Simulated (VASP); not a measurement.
# ScPt3 (Pm-3m) in VASP: relaxation of cell and atoms with PBEsol

Aim: the relaxation of cell and atoms of ScPt3 with PBEsol.

Program: VASP 6.6.1. These are calculated values, not measurements. Logs are shortened: lines on timing, memory, paths and dates and some standing lists are left out, and cuts for length are marked.

## Step 1: The cell of the first run

The structure is cubic, space group Pm-3m (No. 221). Conventional cell: a = 3.958 Å, b = 3.958 Å, c = 3.958 Å, α = 90.00°, β = 90.00°, γ = 90.00°. Within 3.7 Å of Sc (site symmetry m-3m) lie 12 Pt at 2.80 Å. Within 3.7 Å of Pt (site symmetry 4/mmm) lie 4 Sc at 2.80 Å and 8 Pt at 2.80 Å.

## Step 2: Relaxation of cell and atoms, PBEsol

Contents of INCAR:

```
PREC = Accurate
ENCUT = 500
EDIFF = 1E-7
ISMEAR = 1
SIGMA = 0.1
LREAL = F
LASPH = T
NELM = 120
ALGO = Normal
ISIF = 3
LWAVE = F
LCHARG = F
GGA = PS
IBRION = 2
NSW = 60
EDIFFG = -0.01
GGA_COMPAT = F
NELMIN = 4
```

Contents of KPOINTS:

```
regular mesh
0
Gamma
  6 6 6
```

Contents of POSCAR:

```
ScPt3
1.0
    3.9580000000      0.0000000000      0.0000000000
    0.0000000000      3.9580000000      0.0000000000
    0.0000000000      0.0000000000      3.9580000000
Sc Pt
1 3
Direct
    0.0000000000      0.0000000000      0.0000000000
    0.0000000000      0.5000000000      0.5000000000
    0.5000000000      0.0000000000      0.5000000000
    0.5000000000      0.5000000000      0.0000000000
```

Potentials or basis: VASP PAW PBE potentials, release 64 (Sc_sv, Pt).

Launch:

```bash
$ cat potpaw_PBE.64/Sc_sv/POTCAR potpaw_PBE.64/Pt/POTCAR > POTCAR
$ mpirun -np 1 vasp_std > vasp.out
```

OUTCAR:

```text
PREC = Accurate
   ENCUT = 500
   EDIFF = 1E-7
   ISMEAR = 1
   LREAL = F
   LASPH = T
   NELM = 120
   ISIF = 3
   GGA = PS
   IBRION = 2
   NSW = 60
   EDIFFG = -0.01
   NELMIN = 4

 ion  position               nearest neighbor table
   1  0.000  0.000  0.000-   2 2.80   3 2.80   4 2.80   2 2.80   3 2.80   2 2.80   4 2.80   2 2.80
                             3 2.80   4 2.80   3 2.80   4 2.80
   2  0.000  0.500  0.500-   1 2.80   3 2.80   4 2.80   1 2.80   4 2.80   1 2.80   3 2.80   1 2.80
                             3 2.80   4 2.80   4 2.80   3 2.80
   3  0.500  0.000  0.500-   1 2.80   2 2.80   4 2.80   1 2.80   4 2.80   2 2.80   4 2.80   4 2.80
                             1 2.80   2 2.80   1 2.80   2 2.80
   4  0.500  0.500  0.000-   1 2.80   2 2.80   3 2.80   2 2.80   3 2.80   1 2.80   3 2.80   3 2.80
                             1 2.80   2 2.80   2 2.80   1 2.80

  LATTYP: Found a simple cubic cell.
 ALAT       =     3.9580000000

  Lattice vectors:

 A1 = (   3.9580000000,   0.0000000000,   0.0000000000)
 A2 = (   0.0000000000,   3.9580000000,   0.0000000000)
 A3 = (   0.0000000000,   0.0000000000,   3.9580000000)

Analysis of symmetry for initial positions (statically):
=====================================================================
 Subroutine PRICEL returns:
 Original cell was already a primitive cell.

 Routine SETGRP: Setting up the symmetry group for a
 simple cubic supercell.

 Subroutine GETGRP returns: Found 48 space group operations
 (whereof 48 operations were pure point group operations)
 out of a pool of 48 trial point group operations.

The static configuration has the point symmetry O_h .

Analysis of symmetry for dynamics (positions and initial velocities):
=====================================================================
 Subroutine PRICEL returns:
 Original cell was already a primitive cell.

 Routine SETGRP: Setting up the symmetry group for a
 simple cubic supercell.

 Subroutine GETGRP returns: Found 48 space group operations
 (whereof 48 operations were pure point group operations)
 out of a pool of 48 trial point group operations.

The dynamic configuration has the point symmetry O_h .

 Subroutine INISYM returns: Found 48 space group operations
 (whereof 48 operations are pure point group operations),
 and found     1 'primitive' translations

----------------------------------------------------------------------------------------

                                     Primitive cell

  volume of cell :      62.0051

  direct lattice vectors                    reciprocal lattice vectors
     3.958000000  0.000000000  0.000000000     0.252652855  0.000000000  0.000000000
     0.000000000  3.958000000  0.000000000     0.000000000  0.252652855  0.000000000
     0.000000000  0.000000000  3.958000000     0.000000000  0.000000000  0.252652855

  length of vectors
     3.958000000  3.958000000  3.958000000     0.252652855  0.252652855  0.252652855

  position of ions in fractional coordinates (direct lattice)
     0.000000000  0.000000000  0.000000000
     0.000000000  0.500000000  0.500000000
     0.500000000  0.000000000  0.500000000
     0.500000000  0.500000000  0.000000000

  ion indices of the primitive-cell ions
   primitive index   ion index
                 1           1
                 2           2
                 3           3
                 4           4

----------------------------------------------------------------------------------------

 KPOINTS: regular mesh

Automatic generation of k-mesh.
 Grid dimensions read from file:
 generate k-points for:    6    6    6

 Generating k-lattice:

  Cartesian coordinates                     Fractional coordinates (reciprocal lattice)
     0.042108809  0.000000000  0.000000000     0.166666667  0.000000000  0.000000000
     0.000000000  0.042108809  0.000000000     0.000000000  0.166666667  0.000000000
     0.000000000  0.000000000  0.042108809     0.000000000  0.000000000  0.166666667

  Length of vectors
     0.042108809  0.042108809  0.042108809

  Shift w.r.t. Gamma in fractional coordinates (k-lattice)
     0.000000000  0.000000000  0.000000000

 Subroutine IBZKPT returns following result:
 ===========================================

 Found     20 irreducible k-points:

 Following reciprocal coordinates:
            Coordinates               Weight
  0.000000  0.000000  0.000000      1.000000
  0.166667  0.000000  0.000000      6.000000
  0.333333  0.000000  0.000000      6.000000
  0.500000  0.000000  0.000000      3.000000
  0.166667  0.166667  0.000000     12.000000
  0.333333  0.166667  0.000000     24.000000
[... 12 lines left out ...]
  0.500000  0.500000  0.333333      6.000000
  0.500000  0.500000  0.500000      1.000000
   k-points           NKPTS =     20   k-points in BZ     NKDIM =     20   number of bands    NBANDS=     24
   number of dos      NEDOS =    301   number of ions     NIONS =      4
   total plane-waves  NPLWV =  27000
   dimension x,y,z NGX =    30 NGY =   30 NGZ =   30
   dimension x,y,z NGXF=    60 NGYF=   60 NGZF=   60
   ions per type =               1   3
   NGX,Y,Z   is equivalent  to a cutoff of  12.60, 12.60, 12.60 a.u.
   NGXF,Y,Z  is equivalent  to a cutoff of  25.20, 25.20, 25.20 a.u.
 SYSTEM =  unknown system
   PREC   = accura    normal or accurate (medium, high low for compatibility)
   ISTART =      0    job   : 0-new  1-cont  2-samecut
   ICHARG =      2    charge: 1-file 2-atom 10-const
   ISPIN  =      1    spin polarized calculation?
   LNONCOLLINEAR =      F non collinear calculations
   LSORBIT =      F    spin-orbit coupling
   LASPH  =      T    aspherical Exc in radial PAW
   ENCUT  =  500.0 eV  36.75 Ry    6.06 a.u.   7.22  7.22  7.22*2*pi/ulx,y,z
   NELM   =    120;   NELMIN=  4; NELMDL= -5     # of ELM steps
   EDIFF  = 0.1E-06   stopping-criterion for ELM
   LREAL  =      F    real-space projection
   EDIFFG = -.1E-01   stopping-criterion for IOM
   NSW    =     60    number of steps for IOM
   IBRION =      2    ionic relax: 0-MD 1-quasi-New 2-CG
   NFREE  =      1    steps in history (QN), initial steepest desc. (CG)
   ISIF   =      3    stress and relaxation
   ISYM   =      2    0-nonsym 1-usesym 2-fastsym
   POTIM  = 0.5000    time-step for ionic-motion
   TEBEG  =    0.0;   TEEND  =   0.0 temperature during run
   PSTRESS=    0.0 pullay stress
   NELECT =      41.0000    total number of electrons
   NUPDOWN=      -1.0000    fix difference up-down
   EMIN   =  10.00;   EMAX   =-10.00  energy-range for DOS
   EFERMI =   0.00;   METHOD = LEGACY
   ISMEAR =     1;   SIGMA  =   0.10  broadening in eV -4-tet -1-fermi 0-gaus
   EFERMI_NEDOS =   21; number of points for ismear=-14 and -15
   IALGO  =     38    algorithm
   IMIX   =      4    mixing-type and parameters
     AMIX     =   0.40;   BMIX     =  1.00
     AMIX_MAG =   1.60;   BMIX_MAG =  1.00
  volume/ion in A,a.u.               =      15.50       104.61
  Fermi-wavevector in a.u.,A,eV,Ry     =   1.426243  2.695209 27.676568  2.034170
  Thomas-Fermi vector in A             =   2.546541
   LORBIT       =      0    0 simple, 1 ext, 2 COOP (PROOUT), +10 PAW based schemes
   GGA     = PS    functional components
   LHFCALC =     F    Hartree Fock is set to
   AEXX    =    0.0000 exact exchange contribution
   IVDW    =     0    specifies the selected vdW correction
   LEPSILON=     F    determine dielectric tensor
   LRPA    =     F    only Hartree local field effects (RPA)
 conjugate gradient relaxation of ions
 non-spin polarized calculation
 Methfessel and Paxton  Order N= 1 SIGMA  =   0.10
  energy-cutoff  :      500.00
  volume of cell :       62.01
 maximum number of plane-waves:      1596
 NGX is ok and might be reduce to    30
   NGX = 15   NGY = 15   NGZ = 15

--------------------------------------- Ionic step        1  -------------------------------------------

 number of electron      41.0000011 magnetization

 Free energy of the ion-electron system (eV)
  ---------------------------------------------------
  ext. energy  EPLUGINS =         0.00000000
  ---------------------------------------------------
  free energy    TOTEN  =       -31.74960227 eV

  energy without entropy =      -31.74769039  energy(sigma->0) =      -31.74896498

------------------------ aborting loop because EDIFF is reached ----------------------------------------

  FORCE on cell =-STRESS in cart. coord.  units (eV):
  Direction    XX          YY          ZZ          XY          YZ          ZX
  --------------------------------------------------------------------------------------
  -------------------------------------------------------------------------------------
  Total       -0.4722656     -0.4722656     -0.4722656      0.0000000     -0.0000000      0.0000000
  in kB      -12.2030807    -12.2030807    -12.2030807      0.0000000     -0.0000000      0.0000000
  external PRESSURE =     -12.2030807 kB  Pullay stress =       0.0000000 kB

 VOLUME and BASIS-vectors are now :
 -----------------------------------------------------------------------------
  energy-cutoff  :      500.00
  volume of cell :       62.01
      direct lattice vectors                 reciprocal lattice vectors
     3.958000000  0.000000000  0.000000000     0.252652855  0.000000000  0.000000000
     0.000000000  3.958000000  0.000000000     0.000000000  0.252652855  0.000000000
     0.000000000  0.000000000  3.958000000     0.000000000  0.000000000  0.252652855
[... 39 lines left out ...]
 POSITION                                       TOTAL-FORCE (eV/Angst)
 -----------------------------------------------------------------------------------
      0.00000      0.00000      0.00000        -0.000000      0.000000      0.000000
     -0.00000      1.96773      1.96773         0.000000      0.000000      0.000000
      1.96773      0.00000      1.96773        -0.000000     -0.000000      0.000000
      1.96773      1.96773      0.00000        -0.000000      0.000000      0.000000
 -----------------------------------------------------------------------------------
    total drift:                                0.000000      0.000000     -0.000000

  FREE ENERGIE OF THE ION-ELECTRON SYSTEM (eV)
  ---------------------------------------------------
  free  energy   TOTEN  =       -31.7447523407 eV

  energy  without entropy=      -31.7433132975  energy(sigma->0) =      -31.74427266

--------------------------------------- Ionic step        3  -------------------------------------------

 number of electron      41.0000009 magnetization

 Free energy of the ion-electron system (eV)
  ---------------------------------------------------
  ext. energy  EPLUGINS =         0.00000000
  ---------------------------------------------------
  free energy    TOTEN  =       -31.75089037 eV

  energy without entropy =      -31.74917632  energy(sigma->0) =      -31.75031902

 E-fermi :   9.5878     XC(G=0): -13.1497

 val. band max:        9.5733209014   @ k =   0.5000   0.3333   0.3333
 cond. band min:       9.6381363135   @ k =   0.3333   0.1667   0.1667
 fundamental gap:      0.0648154121
 Fermi energy:         9.5878065254

 k-point     1 :       0.0000    0.0000    0.0000
  band No.  band energies     occupation
      1     -39.0230      2.00000
      2     -17.7836      2.00000
      3     -17.7836      2.00000
      4     -17.7836      2.00000
      5       0.4498      2.00000
      6       3.2610      2.00000
[... 16 lines left out ...]
     23      12.0719      0.00000
     24      13.0668      0.00000
[... 533 lines left out ...]
 POSITION                                       TOTAL-FORCE (eV/Angst)
 -----------------------------------------------------------------------------------
      0.00000      0.00000      0.00000        -0.000000     -0.000000      0.000000
     -0.00000      1.97544      1.97544         0.000000      0.000000      0.000000
      1.97544      0.00000      1.97544        -0.000000     -0.000000      0.000000
      1.97544      1.97544      0.00000        -0.000000      0.000000      0.000000
 -----------------------------------------------------------------------------------
    total drift:                                0.000000      0.000000     -0.000000

  FREE ENERGIE OF THE ION-ELECTRON SYSTEM (eV)
  ---------------------------------------------------
  free  energy   TOTEN  =       -31.7508903723 eV

  energy  without entropy=      -31.7491763179  energy(sigma->0) =      -31.75031902

 reached required accuracy - stopping structural energy minimisation
```

Run time: 2.3 min. Hardware: 1 thread of Intel Xeon (Emerald Rapids), shared host; peak memory 0.19 GiB.

What came out:

```
Free energy                           : -31.7509 eV
Relaxed volume                        : 15.42 Å³/atom
Relaxed cell                          : a = 3.951 Å, b = 3.951 Å, c = 3.951 Å, α = 90.00°, β = 90.00°, γ = 90.00°
Space group after relaxing (to 0.1 Å) : Pm-3m (No. 221)
Energy gained by relaxing             : 0.3 meV/atom
Ionic steps                           : 3
Pressure after relaxing               : 0.0 GPa
Band gap on the k mesh                : zero (an odd number of electrons rules out a gap without spin polarisation)
```

Step by step:
| step | energy change (eV) | largest force (eV/Å) | pressure (GPa) | volume (Å³) |
| --- | --- | --- | --- | --- |
| 1 | 0.0000 | 0.0000 | -1.22 | 62.01 |
| 2 | 0.0048 | 0.0000 | 2.78 | 60.95 |
| 3 | -0.0013 | 0.0000 | 0.00 | 61.67 |

Final structure:
```cif
data_structure
_symmetry_space_group_name_H-M 'P 1'
_symmetry_Int_Tables_number 1
_cell_length_a 3.9509
_cell_length_b 3.9509
_cell_length_c 3.9509
_cell_angle_alpha 90.000
_cell_angle_beta 90.000
_cell_angle_gamma 90.000
_cell_volume 61.67
loop_
_atom_site_label
_atom_site_type_symbol
_atom_site_fract_x
_atom_site_fract_y
_atom_site_fract_z
_atom_site_occupancy
Sc1 Sc 0.00000 0.00000 0.00000 1
Pt1 Pt 0.00000 0.50000 0.50000 1
Pt2 Pt 0.50000 0.00000 0.50000 1
Pt3 Pt 0.50000 0.50000 0.00000 1
```

Caveat: the PAW data sets were made with another functional, which shifts forces and pressure a little; spin-orbit coupling is left out, which moves the levels of the heavy elements.

The gap in the log of VASP goes by the Fermi energy; the results here count the filled bands.